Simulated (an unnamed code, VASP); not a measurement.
# AgI: VASP beside the unnamed code

Aim: how closely do two programs agree when they are given the same cell, functional and k mesh? The cell comes out of the VASP series on this material, whose earlier steps may have relaxed, scaled or displaced it; both programs get it as it stands.

Program: the unnamed code. Level of theory: plane waves, with VASP 6.6.1 beside it; relaxation of cell and atoms at LDA and zone-centre phonons at LDA. Results are calculated unless marked as measured.

**1. The structure**

The structure is hexagonal, space group P6_3mc (No. 186). Conventional cell: a = 4.486 Å, b = 4.486 Å, c = 7.340 Å, α = 90.00°, β = 90.00°, γ = 120.00°. I has 4 Ag at 2.75 Å nearest. Nearest to Ag lie 4 I at 2.75 Å. Farther neighbours and most contacts between anions are not listed.

**2. The unnamed code: relaxation of cell and atoms, LDA**

The unnamed code runs on its default PAW (the set named soft_2) files.

The relaxed volume is the usual yardstick between codes: its relative difference is about their pressure difference at one cell divided by the bulk modulus.

input.yaml

```yaml
crystal:
  lattice:
    - [4.485554819, 0.0, 0.0]
    - [-2.2427774095, 3.8846044233, 0.0]
    - [0.0, 0.0, 7.3397796819]
  atoms:
    - { symbol: I, position: [0.6666666667, 0.3333333333, 0.5022489491] }
    - { symbol: I, position: [0.3333333333, 0.6666666667, 0.0022489491] }
    - { symbol: Ag, position: [0.6666666667, 0.3333333333, 0.1277510509] }
    - { symbol: Ag, position: [0.3333333333, 0.6666666667, 0.6277510509] }
hamiltonian:
  xc: lda
  pseudopotentials: { kind: paw }
kpoints:
  mp_grid: { grid: [6, 6, 4] }
scf:
  occupations: { method: gaussian, width: 0.03 }
relax:
  f_tol: 0.01
  max_steps: 60
  cell: { stress_tol: 0.05 }
output:
  forces: true
  stress: true
  write_density: true
  write_potential: true
  elf: true
  volumetric_format: npy
```

Launch:

```sh
> dft run input.yaml --threads 4 --pin off --max-ram 9216MiB --backend cpu --events-out ev --progress --plain --runs-dir out
```

Numbers of over 12 decimals in the logs are rounded to 6 here.

What it wrote:

```text
Engine: dft, aarch64-unknown-linux-gnu
Pseudopotentials: kind: paw
Pseudopotential: I, paw, valence charge 17, recommended cutoff 420 eV (normal), I.paw
Pseudopotential: Ag, paw, valence charge 19, recommended cutoff 420 eV (normal), Ag.paw
Functional definition: SPW92
  exchange = slater_x
  correlation = pw_c
Crystal: 4 atoms, lattice volume = 127.893 Å³
Basis set: ecut = 420 eV, 2539 PW (Γ)
Bands: 44, of which v1, the nominal top of the filled ones, is band 36 counted from 1 (35 counted from 0)
Symmetry: 12 space group operations
Space group: P63mc (ITA 186), of the structure as read, at distance tolerance 5.0e-5 Å
k-points: 21 of 144 (time reversal used)
Non-local potential: I, projectors of the file, l = 0: 2, l = 1: 2, l = 2: 2, l = 3: 2
Non-local potential: Ag, projectors of the file, l = 0: 3, l = 1: 2, l = 2: 2, l = 3: 1
PAW form: soft (Blöchl's): semilocal exchange-correlation on the pseudo side does not see the compensation charge
PAW frozen core: I, regenerated for the run's functional, and the local potential with it (the file was generated under x = pbe(κ = 0.804, μ = 0.219515), c = pbe(β = 0.066725))
PAW frozen core: Ag, regenerated for the run's functional, and the local potential with it (the file was generated under x = pbe(κ = 0.804, μ = 0.219515), c = pbe(β = 0.066725))
PAW one-centre angular grid: I, 590 points (default); XC on 64 Gauss nodes
PAW one-centre angular grid: Ag, 590 points (default); XC on 64 Gauss nodes
Initial density: superposition of atomic densities (neutral atoms: chi_scale 0, normalization atom), corrected by the library's trained network
Initial wavefunctions: pseudopotential atomic-orbital guess
Functional: x = slater, c = lda
SCF iter   1: F=—  HF=-29628.630648 eV  |F-HF|=—  |Δ(HF+E_count)|=         —  Δρ=7.31e-3  dr2=5.14e-2  ethr=1.77e-3  ⟨swp⟩=7.8  Hψ=4027  notcnv=0  defer=8
preconditioner: auto → Resta (q_TF=auto, 2.479 Å⁻¹)  ε∞=5.1  [insulator: Δε(μ)=1.018 eV  Ē_g=9.762 eV  σ=0.030 eV  W_gap=1.00  n_scr=34 (ndim 8)  ℏωp=19.7 eV  f_vac=0.197  D(μ)=0.00/eV (n_scr^D=0)  ε∞_Penn≈5.1]
SCF iter   2: F=—  HF=-29628.617164 eV  |F-HF|=—  |Δ(HF+E_count)|=   1.35e-2  Δρ=2.86e-3  dr2=6.42e-3  ethr=7.14e-5  ⟨swp⟩=2.2  Hψ=1540  notcnv=0  defer=61
SCF iter   3: F=—  HF=-29628.615987 eV  |F-HF|=—  |Δ(HF+E_count)|=   1.18e-3  Δρ=1.24e-3  dr2=1.60e-3  ethr=8.92e-6  ⟨swp⟩=1.0  Hψ=863  notcnv=0  defer=61
SCF iter   4: F=—  HF=-29628.615855 eV  |F-HF|=—  |Δ(HF+E_count)|=   1.32e-4  Δρ=2.03e-4  dr2=6.96e-5  ethr=2.23e-6  ⟨swp⟩=2.0  Hψ=1175  notcnv=0  defer=61
SCF iter   5: F=—  HF=-29628.615911 eV  |F-HF|=—  |Δ(HF+E_count)|=   5.54e-5  Δρ=6.61e-5  dr2=9.61e-6  ethr=9.67e-8  ⟨swp⟩=2.1  Hψ=1166  notcnv=0  defer=61
SCF iter   6: F=—  HF=-29628.615916 eV  |F-HF|=—  |Δ(HF+E_count)|=   5.36e-6  Δρ=1.51e-5  dr2=4.80e-7  ethr=1.34e-8  ⟨swp⟩=2.0  Hψ=1193  notcnv=0  defer=61
SCF iter   7: F=-29628.615916 eV  HF=-29628.615916 eV  |F-HF|=2.76e-10  |Δ(HF+E_count)|=   3.46e-7  Δρ=4.40e-6  dr2=2.98e-8  ethr=1.39e-10  ⟨swp⟩=9.4  Hψ=5652  notcnv=0
SCF 1 converged in 7 iterations: F = -29628.615916 eV  dr2 = 2.98e-8
  greatest PAW one-centre occupation: 1.002 electrons in one spin orbital (limit 2), on the Ag atom at site 3 (counted from 0), in its partial waves of l = 0
relax step   1: F+E_penalty+E_count = -29628.61591639 eV  Δ(F+E_penalty+E_count) = +0.000e0 eV  max|allowed force component| = 1.537e-3 eV/Å  Δτ_max = 0.0000 Å  P = +0.005 GPa  Ω = 127.893 Å³  (7 SCF iters, dr2 threshold 1.00e-7 eV, accepted)
Initial density: handed on by an earlier stage of this run
Initial wavefunctions: pseudopotential atomic-orbital guess (no wavefunctions were taken with the density)
iter 1 solved again at ethr=4.18e-7 eV; its pass at ethr=3.10e-3 eV (dr2=3.01e-4 eV) is discarded
SCF iter   1: F=—  HF=-29628.615885 eV  |F-HF|=—  |Δ(HF+E_count)|=         —  Δρ=4.65e-6  dr2=3.06e-8  ethr=4.18e-7  ⟨swp⟩=3.1  Hψ=6345  notcnv=0
eigensolver tolerance schedule: the retry pair's looser diagonalisation over-reported the residual by 9821.44 of it (diagonalisation noise at an unbounded share of the residual, at the tolerance the schedule requests for it); recorded, not acted on — ethr = c·dr2/N_el stays at c = 1.0e-1
preconditioner: auto → Resta (q_TF=auto, 2.479 Å⁻¹)  ε∞=5.0  [insulator: Δε(μ)=1.091 eV  Ē_g=9.833 eV  σ=0.030 eV  W_gap=1.00  n_scr=34 (ndim 8)  ℏωp=19.7 eV  f_vac=0.189  D(μ)=0.00/eV (n_scr^D=0)  ε∞_Penn≈5.0]
SCF iter   2: F=—  HF=-29628.615916 eV  |F-HF|=—  |Δ(HF+E_count)|=   3.13e-5  Δρ=2.08e-6  dr2=9.52e-9  ethr=4.26e-11  ⟨swp⟩=3.0  Hψ=1908  notcnv=0
SCF iter   3: F=—  HF=-29628.615916 eV  |F-HF|=—  |Δ(HF+E_count)|=   4.75e-9  Δρ=1.13e-6  dr2=2.90e-9  ethr=1.32e-11  ⟨swp⟩=2.0  Hψ=1063  notcnv=0
SCF iter   4: F=—  HF=-29628.615916 eV  |F-HF|=—  |Δ(HF+E_count)|=   1.92e-9  Δρ=3.21e-7  dr2=2.36e-10  ethr=4.03e-12  ⟨swp⟩=2.0  Hψ=1239  notcnv=0
SCF iter   5: F=-29628.615916 eV  HF=-29628.615916 eV  |F-HF|=0.00e0  |Δ(HF+E_count)|=  8.37e-11  Δρ=1.19e-7  dr2=3.15e-11  ethr=1.00e-12  ⟨swp⟩=6.5  Hψ=4660  notcnv=0
SCF 2 converged in 5 iterations: F = -29628.615916 eV  dr2 = 3.15e-11
relax step   2: F+E_penalty+E_count = -29628.61591640 eV  Δ(F+E_penalty+E_count) = -8.891e-9 eV  max|allowed force component| = 1.532e-3 eV/Å  Δτ_max = 0.0000 Å  P = +0.005 GPa  Ω = 127.893 Å³  stress off target by 1.24e-2 GPa  SCF on the basis re-selected at this cell (its energy is not comparable with the rows above)  (5 SCF iters)
basis re-selected at this cell: Δ(F+E_penalty+E_count) = -8.891e-9 eV, ΔP = -0.000 GPa vs the last step (what re-selecting the basis moved, of the pressure what is left beyond the Pulay correction that the steps carried, after the strain that the cell walked since its last selection, with what the two solves' SCF thresholds leave and, on support functions, any second-order correction that the steps lacked; it is no m [...]
SCF converged after 5 iterations
Free energy (F): -29628.615916 eV
Harris-Foulkes:  -29628.615916 eV  (|F-HF|=0.00e0)
Internal energy: -29628.615916 eV  (E = F + TS)
E sigma→0 (E₀):  -29628.615916 eV
Fermi energy:    8.087467 eV
--- Per-component energies (eV) ---
  E_band       = -1526.858074
  E_kinetic    = 1437.811052
  E_local      = -10758.790329  (includes V_loc(G=0)·N_el)
  E_nonlocal   = 6.559893
  E_hartree    = 5092.780820
  E_xc         = -620.247433
  E_vxc        = -724.379784  (∫ρ·V_xc dr)
  E_paw        = -16865.623126  (= ΣΔE_a)
  E_vpaw       = -1673.621396  (= ΣTr[D̂ρ^β])
  E_aug_tail   = 0.000637  (compensation charges beyond the density's cutoff)
  E_ewald      = -7924.119476
  E_core_change = 3.012045  (= ΣΔE_core)
  E_smearing   = -0.000000  (= −TS)
  E_closure    = -0.000000  (closes the sum)
  Σ components = -29628.615916   (vs F -29628.615916, Δ=0.00e0)
--- Forces (eV/Å), atoms counted from 1 ---
  atom   1  I      0.00000000     0.00000000     0.00153276
  atom   2  I      0.00000000    -0.00000000     0.00153276
  atom   3  Ag     0.00000000     0.00000000    -0.00153122
  atom   4  Ag    -0.00000000    -0.00000000    -0.00153122
  max |Σ_I F_I| component: 3.09e-6 eV/Å
--- Stress (GPa, compression-positive) ---
        0.001646       0.000000      -0.000000
        0.000000       0.001646       0.000000
        0.000000      -0.000000       0.012398
  P = ⅓ Tr σ = 0.0052 GPa (0.052 kbar)
--- Band table (eV; the first three rows and the last of 21) ---
  k-point 0: bands = [... 32 lower, 6.7121, 7.4553, 7.5415, 7.5415, 8.6329, 9.9274, 13.0786, 13.0786, ... 4 higher]
  k-point 1: bands = [... 32 lower, 6.8254, 6.8254, 7.4107, 7.4107, 9.3837, 9.9853, 12.8476, 13.1546, ... 4 higher]
  k-point 2: bands = [... 32 lower, 7.1094, 7.1094, 7.1094, 7.1094, 9.9992, 9.9992, 12.9995, 12.9995, ... 4 higher]
  k-point 20: bands = [... 32 lower, 5.3036, 5.3036, 6.2354, 6.2354, 11.3175, 11.3175, 12.9624, 12.9624, ... 4 higher]
--- Relaxed structure (1 steps of the walk, 1 accepted, 1 SCFs on fresh bases) ---
  F+E_penalty+E_count = -29628.61591640 eV   max|allowed force component| = 1.532e-3 eV/Å   (the final SCF, on the basis selected at the relaxed cell)
  cell:  # Å, volume = 127.8928 Å³
    - [4.485555, 0.0, 0.0]
    - [-2.242777, 3.884604, 0.0]
    - [0.0, 0.0, 7.3397796819]
  atoms:
    - { symbol: I, position: [0.666667, 0.333333, 0.502249] }
    - { symbol: I, position: [0.333333, 0.666667, 0.00224895] }
    - { symbol: Ag, position: [0.666667, 0.333333, 0.1277510509] }
    - { symbol: Ag, position: [0.333333, 0.666667, 0.6277510509] }
```

Wall time 6.2 s (4 threads of Arm Neoverse V1, shared host); peak memory 0.46 GiB.

**3. VASP: relaxation of cell and atoms, LDA**

The same cell, functional (in two slightly different forms), mesh and smearing now go to VASP, with its own data sets and cutoff.

Lines of VASP's logs that name or quote its potential files are left out.

INCAR

```
SYSTEM = AgI
PREC = Accurate
ENCUT = 500
EDIFF = 1E-07
NELM = 100
ISMEAR = 0
SIGMA = 0.03
LREAL = .FALSE.
ALGO = Normal
GGA = CA
NBANDS = 24
LASPH = .TRUE.
LORBIT = 11
LWAVE = .FALSE.
LCHARG = .FALSE.
KPAR = 8
IBRION = 2
NSW = 50
ISIF = 3
EDIFFG = -0.002
```

POSCAR

```
AgI
1.0
    4.4855548190      0.0000000000      0.0000000000
   -2.2427774095      3.8846044233      0.0000000000
    0.0000000000      0.0000000000      7.3397796819
I Ag
2 2
Direct
    0.6666666667      0.3333333333      0.5022489491
    0.3333333333      0.6666666667      0.0022489491
    0.6666666667      0.3333333333      0.1277510509
    0.3333333333      0.6666666667      0.6277510509
```

KPOINTS

```
Automatic mesh
0
Gamma
6 6 4
0 0 0
```

The projector-augmented-wave data sets are I and Ag (LDA family, release 64).

Launch:

```sh
> mpirun -np 8 vasp_std
```

What it wrote:

```text
[banner, memory and clock lines left out]
running    8 mpi-ranks, on    1 nodes
 distrk:  each k-point on    1 cores,    8 groups
 distr:  one band on    1 cores,    1 groups

 POSCAR found type information on POSCAR I Ag
 POSCAR found :  2 types and       4 ions
|                                                                             |
|           W    W    AA    RRRRR   N    N  II  N    N   GGGG   !!!           |
|           W    W   A  A   R    R  NN   N  II  NN   N  G    G  !!!           |
|           W    W  A    A  R    R  N N  N  II  N N  N  G       !!!           |
|           W WW W  AAAAAA  RRRRR   N  N N  II  N  N N  G  GGG   !            |
|           WW  WW  A    A  R   R   N   NN  II  N   NN  G    G                |
|           W    W  A    A  R    R  N    N  II  N    N   GGGG   !!!           |
|                                                                             |
|     For optimal performance we recommend to set                             |
|       NCORE = 2 up to number-of-cores-per-socket                            |
|     NCORE specifies how many cores store one orbital (NPAR=cpu/NCORE).      |
|     This setting can greatly improve the performance of VASP for DFT.       |
|     The default, NCORE=1 might be grossly inefficient on modern             |
|     multi-core architectures or massively parallel machines. Do your        |
|     Unfortunately you need to use the default for GW and RPA                |
|     calculations (for HF NCORE is supported but not extensively tested      |
|     yet).                                                                   |
|                                                                             |

 LDA part: xc-table for (Slater(with rela. corr.)+CA(PZ))
 , standard interpolation
 POSCAR, INCAR and KPOINTS ok, starting setup
 FFT: planning ... GRIDC
 FFT: planning ... GRID_SOFT
 FFT: planning ... GRID
 WAVECAR not read
 entering main loop
       N       E                     dE             d eps       ncg     rms          rms(c)
DAV:   1     0.203627339006E+03    0.20363E+03   -0.15527E+04  1008   0.126E+03
DAV:   2    -0.253100128729E+01   -0.20616E+03   -0.19961E+03  1168   0.251E+02
DAV:   3    -0.123102141013E+02   -0.97792E+01   -0.97380E+01  1224   0.548E+01
DAV:   4    -0.124932654855E+02   -0.18305E+00   -0.18302E+00  1320   0.737E+00
DAV:   5    -0.124946565963E+02   -0.13911E-02   -0.13910E-02  1264   0.717E-01    0.889E+00
DAV:   6    -0.122587463072E+02    0.23591E+00   -0.93548E-01  1048   0.106E+01    0.637E+00
DAV:   7    -0.122491560378E+02    0.95903E-02   -0.14137E-01  1080   0.185E+00    0.229E+00
DAV:   8    -0.122452151398E+02    0.39409E-02   -0.74353E-03  1184   0.800E-01    0.363E-01
DAV:   9    -0.122450876865E+02    0.12745E-03   -0.21781E-03  1160   0.431E-01    0.711E-02
DAV:  10    -0.122450844684E+02    0.32181E-05   -0.80831E-05  1232   0.107E-01    0.295E-02
DAV:  11    -0.122450914253E+02   -0.69569E-05   -0.33018E-05  1168   0.405E-02    0.269E-02
DAV:  12    -0.122450903238E+02    0.11015E-05   -0.27157E-05  1120   0.550E-02    0.970E-03
DAV:  13    -0.122450894833E+02    0.84048E-06   -0.48825E-06  1152   0.246E-02    0.114E-02
DAV:  14    -0.122450893604E+02    0.12293E-06   -0.98456E-07  1176   0.473E-03    0.268E-03
DAV:  15    -0.122450893658E+02   -0.54133E-08   -0.42118E-08   656   0.172E-03
   1 F= -.12245089E+02 E0= -.12245089E+02  d E =-.122451E+02
 curvature:   0.00 expect dE= 0.000E+00 dE for cont linesearch  0.000E+00
 trial: gam= 0.00000 g(F)=  0.499E-06 g(S)=  0.879E-05 ort = 0.000E+00 (trialstep = 0.100E+01)
 search vector abs. value=  0.929E-05
 bond charge predicted
       N       E                     dE             d eps       ncg     rms          rms(c)
DAV:   1    -0.122452053642E+02   -0.11600E-03   -0.21493E-03  1040   0.399E-01    0.731E-02
DAV:   2    -0.122451008574E+02    0.10451E-03   -0.37732E-04  1032   0.209E-01    0.242E-02
DAV:   3    -0.122450954996E+02    0.53577E-05   -0.20427E-05  1128   0.251E-02    0.182E-02
DAV:   4    -0.122450936845E+02    0.18151E-05   -0.55554E-06  1072   0.197E-02    0.359E-03
DAV:   5    -0.122450935278E+02    0.15669E-06   -0.15436E-06  1128   0.117E-02    0.490E-03
DAV:   6    -0.122450935508E+02   -0.23004E-07   -0.23961E-07   624   0.440E-03
   2 F= -.12245094E+02 E0= -.12245094E+02  d E =-.418503E-05
 trial-energy change:   -0.000004  1 .order   -0.000007   -0.000009   -0.000004
 step:   1.6986(harm=  1.6986)  dis= 0.00013  next Energy=   -12.245097 (dE=-0.789E-05)
 reached required accuracy - stopping structural energy minimisation
```

Hardware: 8 MPI ranks of AMD EPYC 7R43 (Zen 3), shared host.

Parts of OUTCAR (step 3):

```text
ion  position               nearest neighbor table
   1  0.667  0.333  0.502-   4 2.75   4 2.75   4 2.75   3 2.75
   2  0.333  0.667  0.002-   3 2.75   3 2.75   3 2.75   4 2.75
   3  0.667  0.333  0.128-   2 2.75   2 2.75   2 2.75   1 2.75
   4  0.333  0.667  0.628-   1 2.75   1 2.75   1 2.75   2 2.75

  LATTYP: Found a hexagonal cell.
 ALAT       =     4.4855548190
 C/A-ratio  =     1.6363147878

 Subroutine GETGRP returns: Found 12 space group operations
 (whereof  6 operations were pure point group operations)

The static configuration has the point symmetry C_3v.
 The point group associated with its full space group is C_6v.

 Found     21 irreducible k-points:

   k-points           NKPTS =     21   k-points in BZ     NKDIM =     21   number of bands    NBANDS=     24

   dimension x,y,z NGX =    36 NGY =   36 NGZ =   54
   dimension x,y,z NGXF=    72 NGYF=   72 NGZF=  108

   ENCUT  =  500.0 eV  36.75 Ry    6.06 a.u.   8.18  8.18 13.38*2*pi/ulx,y,z

   NELECT =      36.0000    total number of electrons

 k-points in reciprocal lattice and weights: Automatic mesh
   0.00000000  0.00000000  0.00000000       0.007
   0.16666667  0.00000000  0.00000000       0.042
   0.33333333  0.00000000  0.00000000       0.042
   0.50000000  0.00000000  0.00000000       0.021
   0.16666667  0.16666667  0.00000000       0.042
   0.33333333  0.16666667  0.00000000       0.083
   0.33333333  0.33333333  0.00000000       0.014
   0.00000000  0.00000000  0.25000000       0.014
   0.16666667  0.00000000  0.25000000       0.083
[...]
0.33333333  0.16666667  0.50000000       0.083
   0.33333333  0.33333333  0.50000000       0.014

 average (electrostatic) potential at core
       1 -92.9103       2 -92.9103       3 -74.6148       4 -74.6148

 E-fermi :   3.8660

 k-point     1 :       0.0000    0.0000    0.0000
  band No.  band energies     occupation
    ...
     14       2.8816      2.00000
     15       2.8816      2.00000
     16       3.6245      2.00000
     17       3.7111      2.00000
     18       3.7111      2.00000
     19       4.8378      0.00000
     20       6.1169      0.00000
     21       9.2224      0.00000
     22       9.2224      0.00000
     23       9.3669      0.00000
    ...

 k-point     2 :       0.1667    0.0000    0.0000
  band No.  band energies     occupation
    ...
     14       2.1069      2.00000
     15       2.5601      2.00000
     16       2.7752      2.00000
     17       3.4203      2.00000
     18       3.5096      2.00000
     19       5.8141      0.00000
     20       6.8875      0.00000
     21       8.5891      0.00000
     22       9.5098      0.00000
     23       9.5426      0.00000
    ...

 k-point     3 :       0.3333    0.0000    0.0000
  band No.  band energies     occupation
    ...
     14       1.1021      2.00000
     15       1.6746      2.00000
     16       1.9627      2.00000
     17       2.8698      2.00000
     18       3.0944      2.00000
     19       6.7198      0.00000
     20       7.1288      0.00000
     21       8.4530      0.00000
     22       9.1826      0.00000
     23       9.7835      0.00000
    ...

  Total        0.0065204      0.0065204      0.0073325      0.0000000      0.0000000      0.0000000
  in kB        0.0816401      0.0816401      0.0918094      0.0000000      0.0000000      0.0000000
  external PRESSURE =       0.0850299 kB  Pullay stress =       0.0000000 kB

  energy-cutoff  :      500.00
  volume of cell :      127.96
      direct lattice vectors                 reciprocal lattice vectors
     4.486165188  0.000000000  0.000000000     0.222907530  0.128695722 -0.000000000
    -2.243082594  3.885133018  0.000000000     0.000000000  0.257391445 -0.000000000
     0.000000000  0.000000000  7.341707421     0.000000000  0.000000000  0.136208097

 POSITION                                       TOTAL-FORCE (eV/Angst)
 -----------------------------------------------------------------------------------
      2.24308      1.29504      3.68744         0.000000      0.000000      0.000387
     -0.00000      2.59009      0.01659         0.000000      0.000000      0.000387
      2.24308      1.29504      0.93783        -0.000000     -0.000000     -0.000387
     -0.00000      2.59009      4.60869        -0.000000     -0.000000     -0.000387
 -----------------------------------------------------------------------------------
    total drift:                               -0.000000     -0.000000      0.000144

  FREE ENERGIE OF THE ION-ELECTRON SYSTEM (eV)
  ---------------------------------------------------
  free  energy   TOTEN  =       -12.2450935508 eV

  energy  without entropy=      -12.2450935508  energy(sigma->0) =      -12.24509355

 reached required accuracy - stopping structural energy minimisation

 total charge
# of ion       s       p       d       tot
------------------------------------------
    1        1.502   2.757   0.044   4.302
    2        1.502   2.757   0.044   4.302
    3        0.338   0.270   9.275   9.884
    4        0.338   0.270   9.275   9.884
--------------------------------------------------
tot          3.681   6.054  18.638  28.373

[... 3 further parts left out ...]
```

CONTCAR:

```
AgI
   1.00000000000000
     4.4861651880717419    0.0000000000000000    0.0000000000000000
    -2.2430825940358710    3.8851330184218038    0.0000000000000000
     0.0000000000000000    0.0000000000000000    7.3417074207954123
  I               Ag
     2     2
Direct
     0.6666666667000030    0.3333333332999970    0.5022595215871675
     0.3333333332999970    0.6666666667000030    0.0022595215871674
     0.6666666667000030    0.3333333332999970    0.1277404784128351
     0.3333333332999970    0.6666666667000030    0.6277404784128351
```

(Part 1 of 2 ends here.)

[Lines on the potential files, build, host, timing and source positions are cut from VASP's logs without a mark.]

[Logs are printed without paths, hosts, clocks, repeated set-up lines and the standing remarks that a program may print on its own settings, such as how far it seeks lower states.]

[Hosts, paths, dates, database ids (printed as entryN), source tags and the programs' standing remarks are cut or masked in the printed files.]
